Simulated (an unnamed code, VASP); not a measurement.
# TiS2: VASP beside the unnamed code, part 2 of 2

Aim: how closely do two programs agree when they are given the same cell, functional and k mesh?  The cell comes out of the VASP series on this material, whose earlier steps may have relaxed, scaled or displaced it; both programs get it as it stands.

VASP 6.6.1 and the unnamed code.

So far: Starting point; the unnamed code: band structure, PBE; VASP: band structure, PBE; Differences.

## (5) VASP: band structure, PBE, spin-orbit coupling

Level of this step: PBE, spin-orbit coupling, no spin polarisation; plane waves and PAW (Ti_sv, S) (VASP).

The same path points are solved in both programs, so levels can be compared one by one.

INCAR reads:

```
SYSTEM = TiS2
PREC = Accurate
ENCUT = 400
EDIFF = 1E-06
NELM = 100
ISMEAR = 0
SIGMA = 0.02
LREAL = .FALSE.
ALGO = Normal
GGA = PE
LNONCOLLINEAR = .TRUE.
MAGMOM = 0 0 0 0 0 0 0 0 0
NBANDS = 36
GGA_COMPAT = .FALSE.
LASPH = .TRUE.
LSORBIT = .TRUE.
LMAXMIX = 4
LORBIT = 11
LWAVE = .FALSE.
LCHARG = .FALSE.
KPAR = 4
ISIF = 2
```

POSCAR reads:

```
TiS2
1.0
    3.4120001400      0.0000000000      0.0000000000
   -1.7060000700      2.9548787990      0.0000000000
    0.0000000000      0.0000000000      5.6950000000
Ti S
1 2
Direct
    0.0000000000      0.0000000000      0.0000000000
    0.3333333330      0.6666666670      0.2482062138
    0.6666666670      0.3333333330      0.7517937862
```

KPOINTS reads:

```
Automatic mesh
0
Gamma
10 10 6
0 0 0
```

KPOINTS_OPT reads:

```
Line mode
16
Line-mode
Reciprocal
  0.00000000   0.00000000   0.00000000 GAMMA
  0.50000000   0.00000000   0.00000000 M

  0.50000000   0.00000000   0.00000000 M
  0.33333333   0.33333333   0.00000000 K

  0.33333333   0.33333333   0.00000000 K
  0.00000000   0.00000000   0.00000000 GAMMA

  0.00000000   0.00000000   0.00000000 GAMMA
  0.00000000   0.00000000   0.50000000 A

  0.00000000   0.00000000   0.50000000 A
  0.50000000   0.00000000   0.50000000 L

  0.50000000   0.00000000   0.50000000 L
  0.33333333   0.33333333   0.50000000 H

  0.33333333   0.33333333   0.50000000 H
  0.00000000   0.00000000   0.50000000 A

  0.50000000   0.00000000   0.50000000 L
  0.50000000   0.00000000   0.00000000 M

  0.33333333   0.33333333   0.00000000 K
  0.33333333   0.33333333   0.50000000 H
```

Potentials, in the order of the species: Ti_sv and S (PBE family, release 64).

On the command line:

```sh
$ mpirun -np 4 vasp_ncl
```

Numbers of over 12 decimals in the logs are rounded to 6 here.

The log of the run:

```text
[... set-up lines as in an earlier step ...]
 entering main loop
       N       E                     dE             d eps       ncg     rms          rms(c)
DAV:   1     0.231240336653E+03    0.23124E+03   -0.95414E+03  5200   0.114E+03
DAV:   2     0.606695522122E+01   -0.22517E+03   -0.21246E+03  5536   0.350E+02
DAV:   3    -0.217795766002E+02   -0.27847E+02   -0.26883E+02  7812   0.119E+02
DAV:   4    -0.236579171322E+02   -0.18783E+01   -0.18722E+01  7452   0.268E+01
[...]
DAV:  15    -0.199317421458E+02   -0.45589E-05   -0.51683E-06  5872   0.198E-02    0.338E-02
DAV:  16    -0.199317380503E+02    0.40955E-05   -0.79397E-06  5840   0.386E-02    0.883E-03
DAV:  17    -0.199317375832E+02    0.46715E-06   -0.24600E-06  5588   0.128E-02
   1 F= -.19931738E+02 E0= -.19931698E+02  d E =-.794622E-04  mag=    -0.0000    -0.0000    -0.0000
 Start KPOINTS_OPT (optional k-point list driver)
k-point batch [1-72\144]
       N       E                     dE             ncg
DAV:   1    -0.145320393010E+04   -0.27683E+05     5208
DAV:   2    -0.174005114084E+05   -0.15947E+05     5692
DAV:   3    -0.192129969622E+05   -0.18125E+04     7524
DAV:   4    -0.193710484061E+05   -0.15805E+03     7256
DAV:   5    -0.193788795167E+05   -0.78311E+01     7124
DAV:   6    -0.193789808787E+05   -0.10136E+00     7096
DAV:   7    -0.193789838715E+05   -0.29928E-02     7396
DAV:   8    -0.193789839139E+05   -0.42438E-04     7008
DAV:   9    -0.193789839147E+05   -0.79383E-06     4076
k-point batch [73-144\144]
       N       E                     dE             ncg
DAV:   1    -0.226110728101E+04   -0.52995E+05     5208
DAV:   2    -0.177264888446E+05   -0.15465E+05     5588
DAV:   3    -0.195355709563E+05   -0.18091E+04     7420
DAV:   4    -0.196836644914E+05   -0.14809E+03     7508
[...]
DAV:   8    -0.196915914266E+05   -0.62938E-04     7036
DAV:   9    -0.196915914280E+05   -0.13691E-05     3964
DAV:  10    -0.196915914282E+05   -0.20999E-06     3488
```

Hardware: 4 MPI ranks of Intel Xeon Platinum 8559C (Emerald Rapids), shared host.

From OUTCAR (step 5):

```text
  Total        0.1295435      0.1295435      0.6496142      0.0000000      0.0000000      0.0000000
  in kB        3.6147961      3.6147961     18.1269056      0.0000000      0.0000000      0.0000000
  external PRESSURE =       8.4521659 kB  Pullay stress =       0.0000000 kB

 POSITION                                       TOTAL-FORCE (eV/Angst)
 -----------------------------------------------------------------------------------
      0.00000      0.00000      0.00000        -0.000000      0.000000      0.000000
     -0.00000      1.96992      1.41353        -0.000000      0.000000      0.001149
      1.70600      0.98496      4.28147         0.000000     -0.000000     -0.001149
 -----------------------------------------------------------------------------------
    total drift:                                0.000000     -0.000000     -0.000000

  FREE ENERGIE OF THE ION-ELECTRON SYSTEM (eV)
  ---------------------------------------------------
  free  energy   TOTEN  =       -19.9317375832 eV

  energy  without entropy=      -19.9316581210  energy(sigma->0) =      -19.93169785

 magnetization (x)
# of ion       s       p       d       tot
------------------------------------------
    1        0.000   0.000   0.000   0.000
    2       -0.000  -0.000   0.000  -0.000
    3       -0.000  -0.000   0.000  -0.000
--------------------------------------------------
tot         -0.000  -0.000   0.000  -0.000

 magnetization (y)
# of ion       s       p       d       tot
------------------------------------------
    1        0.000   0.000   0.000   0.000
    2        0.000   0.000   0.000   0.000
    3       -0.000  -0.000   0.000  -0.000
--------------------------------------------------
tot          0.000  -0.000   0.000  -0.000

 magnetization (z)
# of ion       s       p       d       tot
------------------------------------------
    1        0.000  -0.000   0.000   0.000
    2        0.000   0.000   0.000   0.000
    3        0.000   0.000   0.000   0.000
--------------------------------------------------
tot          0.000  -0.000   0.000   0.000

[... 1 part as in an earlier step ...]

[... 2 further parts left out ...]
[key lines of the parts left out:]
E-fermi :   5.4555
```

The run ends at a pressure of 0.85 GPa, with forces up to 0.0011 eV/Å.

## (6) the unnamed code: band structure, PBE, spin-orbit coupling

The same cell, functional, mesh and smearing now go to the unnamed code, which takes its cutoff from its data sets.

The cell comes out of the VASP series on this material, whose earlier steps may have relaxed, scaled or displaced it; both programs get it as it stands.

input.yaml reads:

```yaml
crystal:
  lattice:
    - [3.41200014, 0.0, 0.0]
    - [-1.70600007, 2.954878799, 0.0]
    - [0.0, 0.0, 5.695]
  atoms:
    - { symbol: Ti, position: [0.0, 0.0, 0.0] }
    - { symbol: S, position: [0.333333333, 0.666666667, 0.2482062138] }
    - { symbol: S, position: [0.666666667, 0.333333333, 0.7517937862] }
hamiltonian:
  xc: pbe
  pseudopotentials: { kind: paw_fr }
magnetization:
  noncollinear: true
  spin_orbit: true
kpoints:
  mp_grid: { grid: [10, 10, 6] }
  band_path:
    path:
      - [0.0, 0.0, 0.0]
      - [0.13333, 0.0, 0.0]
      - [0.3, 0.0, 0.0]
      - [0.46667, 0.0, 0.0]
      - [0.46667, 0.06667, 0.0]
      - [0.41111, 0.17778, 0.0]
      - [0.35556, 0.28889, 0.0]
      - [0.28889, 0.28889, 0.0]
      - [0.17778, 0.17778, 0.0]
      - [0.06667, 0.06667, 0.0]
      - [0.0, 0.0, 0.03333]
      - [0.0, 0.0, 0.2]
      - [0.0, 0.0, 0.36667]
      - [0.0, 0.0, 0.5]
      - [0.16667, 0.0, 0.5]
      - [0.3, 0.0, 0.5]
      - [0.46667, 0.0, 0.5]
      - [0.46667, 0.06667, 0.5]
      - [0.41111, 0.17778, 0.5]
      - [0.35556, 0.28889, 0.5]
      - [0.28889, 0.28889, 0.5]
      - [0.17778, 0.17778, 0.5]
      - [0.06667, 0.06667, 0.5]
      - [0.5, 0.0, 0.46667]
      - [0.5, 0.0, 0.3]
      - [0.5, 0.0, 0.13333]
      - [0.33333, 0.33333, 0.0]
      - [0.33333, 0.33333, 0.16667]
      - [0.33333, 0.33333, 0.33333]
      - [0.33333, 0.33333, 0.5]
    npoints: 1
scf:
  occupations: { method: gaussian, width: 0.02 }
  n_extra_bands: 14
output:
  forces: true
  stress: true
  eigenvalues: true
```

On the command line:

```sh
$ dft run input.yaml --threads 2 --pin off --max-ram 4608MiB --backend cpu --events-out ev --progress --plain --runs-dir out
```

The log of the run:

```text
[...]
non-collinear run that drives no moment, with spin-orbit: no starting moment large enough to seed its density (crystal.atoms[].spin), no starting occupations that ask for one, no magnetisation constraint and no magnetic field, so the semilocal B_xc is pinned to zero
Crystal: 3 atoms, lattice volume = 57.417 Å³
[...]
k-point 0: bands = [... 20 lower, 7.8493, 7.8493, 7.8934, 7.8934, 8.2727, 8.2727, 8.2750, 8.2750, ... 10 higher]
  k-point 1: bands = [... 20 lower, 7.7765, 7.7765, 7.8493, 7.8493, 8.2694, 8.2694, 8.2712, 8.2712, ... 10 higher]
  k-point 2: bands = [... 20 lower, 7.6908, 7.6908, 7.7649, 7.7649, 8.2608, 8.2608, 8.2622, 8.2622, ... 10 higher]
  k-point 71: bands = [... 20 lower, 5.6236, 5.6236, 5.6408, 5.6408, 8.8869, 8.8869, 9.1956, 9.1956, ... 10 higher]
[key lines of the parts left out:]
SCF converged after 9 iterations
Magnetization: |M| = 0.0000 μB,  M = (+0.0000, +0.0000, +0.0000) μB
Free energy (F): -4307.747975 eV
Fermi energy:    7.826678 eV
P = ⅓ Tr σ = 1.0530 GPa (10.530 kbar)
```

The job ended after 35 s (2 threads of Arm Neoverse N1, shared host; peak memory 0.58 GiB).

## (7) Comparison

What differs besides the data sets and the points named for the pairs above, as far as they apply: spin-orbit coupling enters by fully relativistic files in the unnamed code and inside the spheres in VASP. Total energies have different zeros and are not compared.

Both answers:

```
      quantity  unnamed  VASP  difference
pressure (GPa)    1.05  0.85       +0.21
```

At this near-relaxed geometry the largest component of a force difference is 16 meV/Å. Levels from 3 eV below to 2 eV above the Fermi level differ by 4 meV r.m.s. and 9 meV at most; each VASP level is matched to the nearest of the unnamed code, which flatters the figure a little.

## (8) Outcome

```json
{
  "r.m.s. difference of levels near the Fermi level (band structure, PBE)": "4.4 meV",
  "r.m.s. force difference (band structure, PBE)": "7.0 meV/Å",
  "r.m.s. difference of levels near the Fermi level (band structure, PBE, spin-orbit coupling)": "4.1 meV",
  "r.m.s. force difference (band structure, PBE, spin-orbit coupling)": "7.3 meV/Å"
}
```

The r.m.s. force difference is 7.3 meV/Å (band structure, PBE, spin-orbit coupling), within the 12 meV/Å picked in this series as the mark of a large difference. 2 further runs on this material are not shown. How closely two codes agree says nothing of how well the functional describes the real material.

[Lines on the potential files, build, host, timing and source positions are cut from VASP's logs without a mark.]

[Logs are printed without paths, hosts, clocks, repeated set-up lines and the standing remarks that a program may print on its own settings, such as how far it seeks lower states.]

[Hosts, paths, dates, database ids (printed as entryN), source tags and the programs' standing remarks are cut or masked in the printed files.]
